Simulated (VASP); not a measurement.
# CaGaSiH: interstitial H from one void to a neighbouring one, part 2 of 4

How hard is this move in CaGaSiH: interstitial H from one void to a neighbouring one? Both ends are relaxed first, then a band of images between them. The start is a cell from a database of measured crystal structures.

VASP 6.6.1; PBEsol; plane waves and PAW (Ga, Ca_pv, Si, H).

So far. Step 2 (Relax the host): The run ended after 10 ionic steps, 0.026 eV below its first step, once forces and stress met EDIFFG = -0.02.

## (3) Relax the start

System of this step: Ca4Ga4Si4H5. The cell holds 17 atoms: 4 Ga, 4 Ca, 4 Si and 5 H. Its edges and angles: a = 8.421 Å, b = 8.421 Å, c = 6.135 Å, α = 114.0°, β = 114.0°, γ = 114.1°. It derives from CaGaSiH. Nearest the centre at fractional (0.083, 0.667, 0.250): Ga4 at 1.20 Å, Si11 at 1.24 Å, H17 at 2.03 Å, H16 at 2.33 Å, H15 at 2.82 Å, Ca6 at 3.05 Å, Ca7 at 3.06 Å, Ca8 at 3.08 Å.

A path needs two true minima; the start is relaxed with symmetry off.

INCAR reads:

```
SYSTEM = Ca4Ga4Si4H5
PREC = Normal
ENCUT = 280
EDIFF = 1E-05
NELM = 120
ISMEAR = 1
SIGMA = 0.15
LREAL = Auto
ALGO = Fast
GGA = PS
NBANDS = 49
LORBIT = 11
LWAVE = .FALSE.
LCHARG = .FALSE.
KPAR = 3
IBRION = 2
NSW = 60
ISIF = 2
EDIFFG = -0.05
POTIM = 0.4
MAXMIX = 40
ISYM = 0
```

POSCAR reads:

```
Ca4Ga4Si4H5
1.0
   -6.1183391399      3.5324247494      4.5828855085
    6.1183391399     -3.5324247494      4.5828855085
    2.0394463799      3.5324247494     -4.5828855085
Ga Ca Si H
4 4 4 5
Direct
    0.2788495937      0.2785338775      0.0043361487
    0.7793396275      0.7748632542      0.0006496006
    0.7782432425      0.2761042750      0.5011512263
    0.2770760431      0.7777569213      0.5008418002
    0.8287150855      0.6604734866      0.4975026988
    0.3297025698      0.1644478368      0.5016368337
    0.3295179462      0.6612983619     -0.0030090972
    0.8360883604      0.1669143197      0.0048193995
    0.3761660712      0.5388597474      0.4853317316
    0.8829740772      0.0483032798      0.4998721470
    0.8779230843      0.5513559604      0.0004701332
    0.3851726557      0.0559320935      0.0077542957
    0.4655238748      0.4665964950     -0.0082585067
    0.9648586715      0.9668632011     -0.0049445331
    0.9669350837      0.4680957146      0.4958116048
    0.4688200224      0.9690037421      0.5003852031
    0.0865562538      0.4200838373      0.0052398890
```

KPOINTS reads:

```
Automatic mesh
0
Gamma
4 4 4
0 0 0
```

The projector-augmented-wave data sets are Ga, Ca_pv, Si and H (PBE family, release 64).

Launch:

```bash
$ mpirun -np 3 vasp_std
```

The program printed:

```text
[banner, memory and clock lines left out]
running    3 mpi-ranks, on    1 nodes
 distrk:  each k-point on    1 cores,    3 groups
 distr:  one band on    1 cores,    1 groups

 POSCAR found type information on POSCAR GaCaSiH
 POSCAR found :  4 types and      17 ions
 [... a notice as in an earlier step ...]

 LDA part: xc-table for (Slater+PW92), standard interpolation
 POSCAR, INCAR and KPOINTS ok, starting setup
 FFT: planning ... GRIDC
 FFT: planning ... GRID_SOFT
 FFT: planning ... GRID
 WAVECAR not read
 entering main loop
       N       E                     dE             d eps       ncg     rms          rms(c)
DAV:   1     0.525148735593E+03    0.52515E+03   -0.14432E+04  3955   0.117E+03
DAV:   2     0.413410607889E+02   -0.48381E+03   -0.46089E+03  3528   0.391E+02
DAV:   3    -0.608921538057E+02   -0.10223E+03   -0.98299E+02  4440   0.149E+02
DAV:   4    -0.673416917864E+02   -0.64495E+01   -0.63982E+01  5272   0.444E+01
DAV:   5    -0.675242319067E+02   -0.18254E+00   -0.18203E+00  5744   0.792E+00    0.110E+01
RMM:   6    -0.665486666152E+02    0.97557E+00   -0.93848E-01  4830   0.321E+00    0.628E+00
RMM:   7    -0.662780725781E+02    0.27059E+00   -0.11981E+00  4788   0.339E+00    0.983E-01
RMM:   8    -0.662686195108E+02    0.94531E-02   -0.88683E-02  4529   0.163E+00    0.364E-01
RMM:   9    -0.662699046436E+02   -0.12851E-02   -0.22695E-02  5123   0.688E-01    0.167E-01
RMM:  10    -0.662701638230E+02   -0.25918E-03   -0.32850E-03  5395   0.225E-01    0.107E-01
RMM:  11    -0.662702166909E+02   -0.52868E-04   -0.53204E-04  5408   0.869E-02    0.184E-02
RMM:  12    -0.662702265312E+02   -0.98403E-05   -0.12331E-04  4812   0.377E-02    0.126E-02
RMM:  13    -0.662702288989E+02   -0.23678E-05   -0.29996E-05  3185   0.229E-02
   1 F= -.66270229E+02 E0= -.66269534E+02  d E =-.662702E+02
 curvature:   0.00 expect dE= 0.000E+00 dE for cont linesearch  0.000E+00
 trial: gam= 0.00000 g(F)=  0.104E+00 g(S)=  0.000E+00 ort = 0.000E+00 (trialstep = 0.100E+01)
 search vector abs. value=  0.104E+00
 bond charge predicted
       N       E                     dE             d eps       ncg     rms          rms(c)
DAV:   1    -0.663288849876E+02   -0.58658E-01   -0.10085E+00  4791   0.508E+00    0.407E-01
RMM:   2    -0.663371727823E+02   -0.82878E-02   -0.10587E-01  4897   0.165E+00    0.181E-01
RMM:   3    -0.663389776459E+02   -0.18049E-02   -0.21546E-02  5285   0.623E-01    0.939E-02
RMM:   4    -0.663390398026E+02   -0.62157E-04   -0.27619E-03  5162   0.225E-01    0.632E-02
RMM:   5    -0.663390458027E+02   -0.60001E-05   -0.38605E-04  5100   0.861E-02    0.258E-02
RMM:   6    -0.663390514602E+02   -0.56575E-05   -0.78849E-05  4345   0.346E-02
   2 F= -.66339051E+02 E0= -.66338167E+02  d E =-.688226E-01
[...]
WARNING in EDDRMM: call to ZHEGV failed, returncode =   6  3     29
[...]
3 F= -.66347861E+02 E0= -.66346888E+02  d E =-.776320E-01
[...]
4 F= -.66352514E+02 E0= -.66351535E+02  d E =-.465304E-02
[...]
5 F= -.66355535E+02 E0= -.66354545E+02  d E =-.767443E-02
[...]
6 F= -.66355829E+02 E0= -.66354834E+02  d E =-.796823E-02
 curvature:  -1.62 expect dE=-0.310E-02 dE for cont linesearch -0.548E-07
 trial: gam= 0.36452 g(F)=  0.191E-02 g(S)=  0.000E+00 ort = 0.134E-04 (trialstep = 0.150E+01)
 search vector abs. value=  0.262E-02
 bond charge predicted
       N       E                     dE             d eps       ncg     rms          rms(c)
DAV:   1    -0.663568350299E+02   -0.10076E-02   -0.10808E-01  5492   0.251E+00    0.852E-02
RMM:   2    -0.663577416102E+02   -0.90658E-03   -0.10026E-02  4720   0.583E-01    0.155E-01
RMM:   3    -0.663580477479E+02   -0.30614E-03   -0.30116E-03  5250   0.236E-01    0.204E-01
RMM:   4    -0.663580832209E+02   -0.35473E-04   -0.58990E-04  4665   0.113E-01    0.179E-01
RMM:   5    -0.663581552005E+02   -0.71980E-04   -0.27206E-04  5157   0.588E-02    0.145E-01
RMM:   6    -0.663581064558E+02    0.48745E-04   -0.49359E-05  3776   0.394E-02    0.106E-01
RMM:   7    -0.663580588113E+02    0.47644E-04   -0.13489E-04  4287   0.614E-02    0.104E-01
RMM:   8    -0.663580453130E+02    0.13498E-04   -0.73150E-05  4413   0.355E-02    0.879E-02
RMM:   9    -0.663580399030E+02    0.54100E-05   -0.16474E-05  2440   0.197E-02
   7 F= -.66358040E+02 E0= -.66357074E+02  d E =-.221077E-02
 trial-energy change:   -0.002211  1 .order   -0.002159   -0.002862   -0.001455
 step:   2.6122(harm=  3.0451)  dis= 0.00802  next Energy=   -66.358603 (dE=-0.277E-02)
 reached required accuracy - stopping structural energy minimisation
```

Run time: 4.7 min. Hardware: 3 MPI ranks of AMD EPYC 9R14 (Zen 4), shared host; peak memory 0.78 GiB.

OUTCAR, selected parts (step 3):

```text
 Found     36 irreducible k-points:

   k-points           NKPTS =     36   k-points in BZ     NKDIM =     36   number of bands    NBANDS=     49

   dimension x,y,z NGX =    36 NGY =   36 NGZ =   28
   dimension x,y,z NGXF=    72 NGYF=   72 NGZF=   56

   ENCUT  =  280.0 eV  20.58 Ry    4.54 a.u.  11.49 11.49  8.37*2*pi/ulx,y,z

   NELECT =      65.0000    total number of electrons

 E-fermi :   4.2932

 k-point     1 :       0.0000    0.0000    0.0000
  band No.  band energies     occupation
    ...
     29       2.3174      2.00000
     30       3.0499      2.00000
     31       3.4765      2.00000
     32       3.4981      2.00000
     33       3.5063      2.00000
     34       4.9209     -0.00000
     35       5.4731     -0.00000
     36       5.5539     -0.00000
     37       6.0312     -0.00000
     38       6.9927     -0.00000
    ...

 k-point     2 :       0.2500   -0.0000    0.0000
  band No.  band energies     occupation
    ...
     29       2.5532      2.00000
     30       2.9452      2.00000
     31       3.2196      2.00000
     32       3.2655      2.00000
     33       4.0691      2.05583
     34       5.6756     -0.00000
     35       5.8713     -0.00000
     36       6.0779     -0.00000
     37       6.1647     -0.00000
     38       6.7585     -0.00000
    ...

  Total        1.6022162      1.3825302      0.0668857     -0.0602204      0.0139745      0.0472829
  in kB        9.7189087      8.3863115      0.4057228     -0.3652921      0.0847679      0.2868141
  external PRESSURE =       6.1703143 kB  Pullay stress =       0.0000000 kB

  energy-cutoff  :      280.00
  volume of cell :      264.13
      direct lattice vectors                 reciprocal lattice vectors
    -6.118339140  3.532424749  4.582885509     0.000000000  0.141545832  0.109101569
     6.118339140 -3.532424749  4.582885509     0.122582286  0.070772916  0.109101569
     2.039446380  3.532424749 -4.582885509     0.122582286  0.212318748  0.000000000

 POSITION                                       TOTAL-FORCE (eV/Angst)
 -----------------------------------------------------------------------------------
      2.02533      3.53353     -2.05149        -0.012992     -0.027461      0.017496
      2.03483      3.52404      2.51660        -0.001826      0.013392     -0.015101
     -2.04220      3.53041      2.52246         0.012438     -0.001406      0.017235
      4.09201      0.01064      2.52270        -0.016513     -0.025443      0.007820
     -0.00329      2.35573      4.55674         0.019710     -0.005398      0.007942
     -0.00271      2.34418     -0.02613         0.002320     -0.016293      0.012727
      4.07664      2.34986      0.00387         0.000522      0.003467      0.006397
     -4.08345      2.35912      4.55936        -0.013375     -0.014279     -0.010549
      2.03308      1.16760      1.97895        -0.010609      0.009075      0.004223
     -4.08815      4.70552      1.97633        -0.002607      0.033674      0.013364
     -2.03595      1.17897      6.55248        -0.024671     -0.012337     -0.002046
     -2.03708      1.18337      1.97093         0.040263     -0.020739      0.001018
      2.04084      3.51016     -0.27069         0.009180      0.022706     -0.034306
      2.03469      3.51739      4.29677        -0.009874      0.021985     -0.032429
     -2.03781      3.53638      4.30214         0.004097      0.030812     -0.026724
      4.07005     -0.00750      4.29615        -0.012542     -0.018422     -0.005900
      2.05784     -1.15588      2.31034         0.016478      0.006668      0.038832
 -----------------------------------------------------------------------------------
    total drift:                                0.017187      0.033378      0.009907

  FREE ENERGIE OF THE ION-ELECTRON SYSTEM (eV)
  ---------------------------------------------------
  free  energy   TOTEN  =       -66.3580399030 eV

  energy  without entropy=      -66.3551407110  energy(sigma->0) =      -66.35707351

 total charge
# of ion       s       p       d       tot
------------------------------------------
    1        1.122   1.351   0.151   2.624
    2        1.136   1.378   0.138   2.652
    3        1.121   1.348   0.151   2.621
    4        1.121   1.349   0.153   2.623
    5        0.182   6.153   0.555   6.890
    6        0.182   6.153   0.555   6.891
    7        0.190   6.163   0.588   6.941
    8        0.189   6.160   0.578   6.927
    9        0.774   0.914   0.000   1.688
   10        0.773   0.916   0.000   1.689
   11        0.775   0.912   0.000   1.687
   12        0.769   0.938   0.000   1.707
   13        0.519   0.007   0.000   0.526
   14        0.522   0.007   0.000   0.529
   15        0.521   0.007   0.000   0.528
   16        0.520   0.007   0.000   0.528
   17        0.462   0.010   0.000   0.472
--------------------------------------------------
tot         10.878  33.776   2.870  47.523

[... 1 part as in an earlier step ...]

[... 7 further parts left out ...]
```

CONTCAR:

```
Ca4Ga4Si4H5
   1.00000000000000
    -6.1183391398999998    3.5324247494000001    4.5828855085000004
     6.1183391398999998   -3.5324247494000001    4.5828855085000004
     2.0394463799000002    3.5324247494000001   -4.5828855085000004
  Ga              Ca              Si              H
     4     4     4     5
Direct
     0.2763352016845196    0.2745266314204176    0.9985029765929876
     0.7733783097688688    0.7734057214578419    0.9976545598694881
     0.7749200420377127    0.2747250656228600    0.4992356162450678
     0.2767364078633805    0.7775912670071552    0.5038659657053476
     0.8305917187141507    0.6634669253623613    0.4997633390401963
     0.3289576414662521    0.1627208785122649    0.4973804567421379
     0.3330352612339841    0.6664523272266254    0.9986425070151932
     0.8313573317896480    0.1638370390630397    0.0003275080617650
     0.3811756884123352    0.5477613173617134    0.4971228984595619
     0.8816677788706617    0.0475089350437566    0.4979351789091907
     0.8817644632212542    0.5487545076042528    0.0007464232297689
     0.3825327655119689    0.0490723594007295    0.0015423537900553
     0.4673165040093819    0.4690627251890519    0.9954441642812671
     0.9666569735107255    0.9671372742249013    0.9962247921230473
     0.9699294832169979    0.4698508751969114    0.5010398830671180
     0.4676548916923872    0.9671011214424730    0.4973231602053589
     0.0884518002957637    0.4225114330636312    0.0068387918624386
```

This run has no spin polarisation. Its electron count is odd, so without a moment it is a metal by construction.

The steps of the relaxation:

```csv
step,energy less that of the first step (eV),largest force (eV/Å)
1,0.0000,0.9435
2,-0.0688,0.2824
3,-0.0776,0.1278
4,-0.0823,0.0850
5,-0.0853,0.0782
6,-0.0856,0.1126
7,-0.0878,0.0453
```

The atoms that moved most (Å):

```csv
atom,dx,dy,dz,length
Si9,0.048,0.028,0.010,0.056
Si11,-0.039,0.024,0.004,0.046
Si12,-0.038,-0.007,-0.015,0.042
Ga2,0.021,-0.026,-0.020,0.040
Ca7,0.013,0.000,0.032,0.035
Ca8,0.001,-0.022,-0.015,0.027
Ga1,-0.021,-0.015,-0.003,0.026
H15,0.003,0.023,-0.002,0.023
```

Final coordinates:

```
Ga Ca Si H
1.0
    -6.11834    3.53242    4.58289
     6.11834   -3.53242    4.58289
     2.03945    3.53242   -4.58289
Ga Ca Si H
4 4 4 5
Direct
  0.27634 0.27453 0.99850
  0.77338 0.77341 0.99765
  0.77492 0.27473 0.49924
  0.27674 0.77759 0.50387
  0.83059 0.66347 0.49976
  0.32896 0.16272 0.49738
  0.33304 0.66645 0.99864
  0.83136 0.16384 0.00033
  0.38118 0.54776 0.49712
  0.88167 0.04751 0.49794
  0.88176 0.54875 0.00075
  0.38253 0.04907 0.00154
  0.46732 0.46906 0.99544
  0.96666 0.96714 0.99622
  0.96993 0.46985 0.50104
  0.46765 0.96710 0.49732
  0.08845 0.42251 0.00684
```

This step gave:

| Item | Value |
| --- | --- |
| electronic cycles | 50 |
| electrons | 65 |
| free energy (TOTEN) | -66.3580 eV |
| energy at zero smearing | -66.3571 eV |
| Fermi energy | 4.293 eV |
| labelled metallic, from the levels on this mesh | yes |

The run ended after 7 ionic steps, 0.088 eV below its first step, once the forces on the free atoms met EDIFFG = -0.05.

(Part 2 of 4 ends here.)

[Lines on the potential files, build, host, timing and source positions are cut from VASP's logs without a mark.]

[Logs are printed without paths, hosts, clocks, repeated set-up lines and the standing remarks that a program may print on its own settings, such as how far it seeks lower states.]

[Hosts, paths, dates, database ids (printed as entryN), source tags and the programs' standing remarks are cut or masked in the printed files.]

[Runs that stopped without an error message from VASP are left out.]
